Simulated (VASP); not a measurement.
# LuPd (Pm-3m) in VASP: notebook

LuPd is run at these levels: PBEsol; tasks: electric field gradients.

All numbers are computed with VASP 6.6.1; they aren't measurements. Logs are shortened: lines on timing, memory, paths and dates and some standing lists are left out, and cuts for length are marked.

### 1 The cell of the first run

Symmetry: Pm-3m, No. 221, cubic system. Conventional cell: a = 3.415 Å, b = 3.415 Å, c = 3.415 Å, α = 90.00°, β = 90.00°, γ = 90.00°. Lu (site symmetry m-3m) has 8 Pd at 2.96 Å and 6 Lu at 3.42 Å within 3.9 Å. Pd (site symmetry m-3m) has 8 Lu at 2.96 Å and 6 Pd at 3.42 Å within 3.9 Å.

### 2 Electric field gradients, PBEsol

Input file INCAR:

```
SYSTEM = LuPd
PREC = Accurate
ENCUT = 520
EDIFF = 1E-8
ISMEAR = -1
SIGMA = 0.05
LREAL = .False.
LASPH = .True.
NELM = 60
ALGO = Normal
ISIF = 2
LWAVE = .False.
LCHARG = .False.
GGA = PS
LEFG = .True.
NBANDS = 24
```

Input file KPOINTS:

```
regular mesh
0
Gamma
  10 10 10
  0 0 0
```

Input file POSCAR:

```
LuPd
1.0
    3.4150000000      0.0000000000      0.0000000000
    0.0000000000      3.4150000000      0.0000000000
    0.0000000000      0.0000000000      3.4150000000
Lu Pd
1 1
Direct
    0.0000000000      0.0000000000      0.0000000000
    0.5000000000      0.5000000000      0.5000000000
```

Potentials or basis: VASP PAW PBE potentials, release 64 (Lu, Pd).

On the command line:

```
$ cat potpaw_PBE.64/Lu/POTCAR potpaw_PBE.64/Pd/POTCAR > POTCAR
$ mpirun -np 1 vasp_std > vasp.out
```

OUTCAR:

```text
SYSTEM = LuPd
   PREC = Accurate
   ENCUT = 520
   EDIFF = 1E-8
   ISMEAR = -1
   LREAL = .False.
   LASPH = .True.
   NELM = 60
   ISIF = 2
   GGA = PS

 ion  position               nearest neighbor table
   1  0.000  0.000  0.000-   2 2.96   2 2.96   2 2.96   2 2.96   2 2.96   2 2.96   2 2.96   2 2.96

   2  0.500  0.500  0.500-   1 2.96   1 2.96   1 2.96   1 2.96   1 2.96   1 2.96   1 2.96   1 2.96

  LATTYP: Found a simple cubic cell.
 ALAT       =     3.4150000000

  Lattice vectors:

 A1 = (   3.4150000000,   0.0000000000,   0.0000000000)
 A2 = (   0.0000000000,   3.4150000000,   0.0000000000)
 A3 = (   0.0000000000,   0.0000000000,   3.4150000000)

Analysis of symmetry for initial positions (statically):
=====================================================================
 Subroutine PRICEL returns:
 Original cell was already a primitive cell.

 Routine SETGRP: Setting up the symmetry group for a
 simple cubic supercell.

 Subroutine GETGRP returns: Found 48 space group operations
 (whereof 48 operations were pure point group operations)
 out of a pool of 48 trial point group operations.

The static configuration has the point symmetry O_h .

Analysis of symmetry for dynamics (positions and initial velocities):
=====================================================================
 Subroutine PRICEL returns:
 Original cell was already a primitive cell.

 Routine SETGRP: Setting up the symmetry group for a
 simple cubic supercell.

 Subroutine GETGRP returns: Found 48 space group operations
 (whereof 48 operations were pure point group operations)
 out of a pool of 48 trial point group operations.

The dynamic configuration has the point symmetry O_h .

 Subroutine INISYM returns: Found 48 space group operations
 (whereof 48 operations are pure point group operations),
 and found     1 'primitive' translations

----------------------------------------------------------------------------------------

                                     Primitive cell

  volume of cell :      39.8265

  direct lattice vectors                    reciprocal lattice vectors
     3.415000000  0.000000000  0.000000000     0.292825769  0.000000000  0.000000000
     0.000000000  3.415000000  0.000000000     0.000000000  0.292825769  0.000000000
     0.000000000  0.000000000  3.415000000     0.000000000  0.000000000  0.292825769

  length of vectors
     3.415000000  3.415000000  3.415000000     0.292825769  0.292825769  0.292825769

  position of ions in fractional coordinates (direct lattice)
     0.000000000  0.000000000  0.000000000
     0.500000000  0.500000000  0.500000000

  ion indices of the primitive-cell ions
   primitive index   ion index
                 1           1
                 2           2

----------------------------------------------------------------------------------------

 KPOINTS: regular mesh

Automatic generation of k-mesh.
 Grid dimensions read from file:
 generate k-points for:   10   10   10

 Generating k-lattice:

  Cartesian coordinates                     Fractional coordinates (reciprocal lattice)
     0.029282577  0.000000000  0.000000000     0.100000000  0.000000000  0.000000000
     0.000000000  0.029282577  0.000000000     0.000000000  0.100000000  0.000000000
     0.000000000  0.000000000  0.029282577     0.000000000  0.000000000  0.100000000

  Length of vectors
     0.029282577  0.029282577  0.029282577

  Shift w.r.t. Gamma in fractional coordinates (k-lattice)
     0.000000000  0.000000000  0.000000000

 Subroutine IBZKPT returns following result:
 ===========================================

 Found     56 irreducible k-points:

 Following reciprocal coordinates:
            Coordinates               Weight
  0.000000  0.000000  0.000000      1.000000
  0.100000  0.000000  0.000000      6.000000
  0.200000  0.000000  0.000000      6.000000
  0.300000  0.000000  0.000000      6.000000
  0.400000  0.000000  0.000000      6.000000
  0.500000  0.000000  0.000000      3.000000
[... 16 lines left out ...]
  0.200000  0.100000  0.100000     24.000000
  0.300000  0.100000  0.100000     24.000000
 [... further k-points ...]
   k-points           NKPTS =     56   k-points in BZ     NKDIM =     56   number of bands    NBANDS=     24
   number of dos      NEDOS =    301   number of ions     NIONS =      2
   total plane-waves  NPLWV =  21952
   dimension x,y,z NGX =    28 NGY =   28 NGZ =   28
   dimension x,y,z NGXF=    56 NGYF=   56 NGZF=   56
   ions per type =               1   1
   NGX,Y,Z   is equivalent  to a cutoff of  13.63, 13.63, 13.63 a.u.
   NGXF,Y,Z  is equivalent  to a cutoff of  27.26, 27.26, 27.26 a.u.
 SYSTEM =  LuPd
   PREC   = accura    normal or accurate (medium, high low for compatibility)
   ISTART =      0    job   : 0-new  1-cont  2-samecut
   ICHARG =      2    charge: 1-file 2-atom 10-const
   ISPIN  =      1    spin polarized calculation?
   LNONCOLLINEAR =      F non collinear calculations
   LSORBIT =      F    spin-orbit coupling
   LASPH  =      T    aspherical Exc in radial PAW
   ENCUT  =  520.0 eV  38.22 Ry    6.18 a.u.   6.35  6.35  6.35*2*pi/ulx,y,z
   NELM   =     60;   NELMIN=  2; NELMDL= -5     # of ELM steps
   EDIFF  = 0.1E-07   stopping-criterion for ELM
   LREAL  =      F    real-space projection
   EDIFFG = 0.1E-06   stopping-criterion for IOM
   NSW    =      0    number of steps for IOM
   IBRION =     -1    ionic relax: 0-MD 1-quasi-New 2-CG
   NFREE  =      0    steps in history (QN), initial steepest desc. (CG)
   ISIF   =      2    stress and relaxation
   ISYM   =      2    0-nonsym 1-usesym 2-fastsym
   POTIM  = 0.5000    time-step for ionic-motion
   TEBEG  =    0.0;   TEEND  =   0.0 temperature during run
   PSTRESS=    0.0 pullay stress
   NELECT =      35.0000    total number of electrons
   NUPDOWN=      -1.0000    fix difference up-down
   EMIN   =  10.00;   EMAX   =-10.00  energy-range for DOS
   EFERMI =   0.00;   METHOD = LEGACY
   ISMEAR =    -1;   SIGMA  =   0.05  broadening in eV -4-tet -1-fermi 0-gaus
   EFERMI_NEDOS =   21; number of points for ismear=-14 and -15
   IALGO  =     38    algorithm
   IMIX   =      4    mixing-type and parameters
     AMIX     =   0.40;   BMIX     =  1.00
     AMIX_MAG =   1.60;   BMIX_MAG =  1.00
  volume/ion in A,a.u.               =      19.91       134.38
  Fermi-wavevector in a.u.,A,eV,Ry     =   1.568099  2.963277 33.455834  2.458934
  Thomas-Fermi vector in A             =   2.670181
   LORBIT       =      0    0 simple, 1 ext, 2 COOP (PROOUT), +10 PAW based schemes
   GGA     = PS    functional components
   LHFCALC =     F    Hartree Fock is set to
   AEXX    =    0.0000 exact exchange contribution
   IVDW    =     0    specifies the selected vdW correction
   LEPSILON=     F    determine dielectric tensor
   LRPA    =     F    only Hartree local field effects (RPA)
 non-spin polarized calculation
  energy-cutoff  :      520.00
  volume of cell :       39.83
 maximum number of plane-waves:      1108
 NGX is ok and might be reduce to    28
   NGX = 13   NGY = 13   NGZ = 13

 number of electron      35.0000009 magnetization

 Free energy of the ion-electron system (eV)
  ---------------------------------------------------
  ext. energy  EPLUGINS =         0.00000000
  ---------------------------------------------------
  free energy    TOTEN  =       -12.69789124 eV

  energy without entropy =      -12.68274174  energy(sigma->0) =      -12.69031649

 E-fermi :   5.6944     XC(G=0): -12.2258

 val. band max:        5.6870450048   @ k =   0.5000   0.5000   0.2000
 cond. band min:       5.7220285703   @ k =   0.4000   0.3000   0.1000
 fundamental gap:      0.0349835655
 Fermi energy:         5.6944453820

 k-point     1 :       0.0000    0.0000    0.0000
  band No.  band energies     occupation
      1     -50.5618      2.00000
      2     -21.1105      2.00000
      3     -21.1105      2.00000
      4     -21.1105      2.00000
      5      -1.4557      2.00000
      6       0.7431      2.00000
[... 16 lines left out ...]
     23      12.9009      0.00000
     24      12.9009      0.00000

 k-point     2 :       0.1000    0.0000    0.0000
  band No.  band energies     occupation
      1     -50.5606      2.00000
      2     -21.1424      2.00000
      3     -21.1085      2.00000
      4     -21.1085      2.00000
      5      -1.2706      2.00000
      6       0.7092      2.00000
[... 586 lines left out ...]
 k-point    24 :       0.3000    0.1000    0.1000
  band No.  band energies     occupation
      1     -50.5515      2.00000
      2     -21.3166      2.00000
      3     -21.1243      2.00000
      4     -21.1229      2.00000
      5       0.3067      2.00000
      6       0.6349      2.00000
[... 16 lines left out ...]
     23      12.2129      0.00000
     24      15.9455      0.00000

 [... further k-points ...]

------------------------ aborting loop because EDIFF is reached ----------------------------------------

  FORCE on cell =-STRESS in cart. coord.  units (eV):
  Direction    XX          YY          ZZ          XY          YZ          ZX
  --------------------------------------------------------------------------------------
  -------------------------------------------------------------------------------------
  Total       -0.4886991     -0.4886991     -0.4886991      0.0000000      0.0000000      0.0000000
  in kB      -19.6598403    -19.6598403    -19.6598403      0.0000000      0.0000000      0.0000000
  external PRESSURE =     -19.6598403 kB  Pullay stress =       0.0000000 kB

 VOLUME and BASIS-vectors are now :
 -----------------------------------------------------------------------------
  energy-cutoff  :      520.00
  volume of cell :       39.83
      direct lattice vectors                 reciprocal lattice vectors
     3.415000000  0.000000000  0.000000000     0.292825769  0.000000000  0.000000000
     0.000000000  3.415000000  0.000000000     0.000000000  0.292825769  0.000000000
     0.000000000  0.000000000  3.415000000     0.000000000  0.000000000  0.292825769

 POSITION                                       TOTAL-FORCE (eV/Angst)
 -----------------------------------------------------------------------------------
      0.00000      0.00000      0.00000         0.000000      0.000000      0.000000
      1.70750      1.70750      1.70750         0.000000      0.000000      0.000000
 -----------------------------------------------------------------------------------
    total drift:                               -0.000000      0.000000      0.000000

  FREE ENERGIE OF THE ION-ELECTRON SYSTEM (eV)
  ---------------------------------------------------
  free  energy   TOTEN  =       -12.6978912353 eV

  energy  without entropy=      -12.6827417419  energy(sigma->0) =      -12.69031649

 Electric field gradients (V/A^2)
---------------------------------------------------------------------
 ion       V_xx      V_yy      V_zz      V_xy      V_xz      V_yz
---------------------------------------------------------------------
   1       0.000     0.000     0.000    -0.000     0.000    -0.000
   2       0.000     0.000     0.000     0.000    -0.000    -0.000
---------------------------------------------------------------------

 Electric field gradients after diagonalization (V/A^2)
 (convention: |V_zz| > |V_xx| > |V_yy|)
----------------------------------------------------------------------
 ion       V_xx      V_yy      V_zz     asymmetry (V_yy - V_xx)/ V_zz
----------------------------------------------------------------------
   1       0.000     0.000     0.000      -0.082
   2       0.000     0.000     0.000      -0.114
----------------------------------------------------------------------

           NMR quadrupolar parameters

 Cq : quadrupolar parameter    Cq=e*Q*V_zz/h
 eta: asymmetry parameters     (V_yy - V_xx)/ V_zz
 Q  : nuclear electric quadrupole moment in mb (millibarn)
----------------------------------------------------------------------
 ion       Cq(MHz)       eta       Q (mb)
----------------------------------------------------------------------
   1       0.000      -0.082       1.000
   2       0.000      -0.114       1.000
----------------------------------------------------------------------
```

Run time: 97 s. Hardware: 1 thread of Intel Xeon 8259CL, shared host; peak memory 0.21 GiB.

What came out:

```yaml
Free_energy: -12.6979 eV
Pressure: -2.0 GPa
Band_gap_on_the_k_mesh: zero (an odd number of electrons rules out a gap without spin polarisation)
Largest_electric_field_gradient_by_atom: zero within the noise of the run
```

Caveat: the PAW data sets were made with another functional, which shifts forces and pressure a little; spin-orbit coupling is left out, which moves the levels of the heavy elements.

(Part 1 of 2 ends here.)
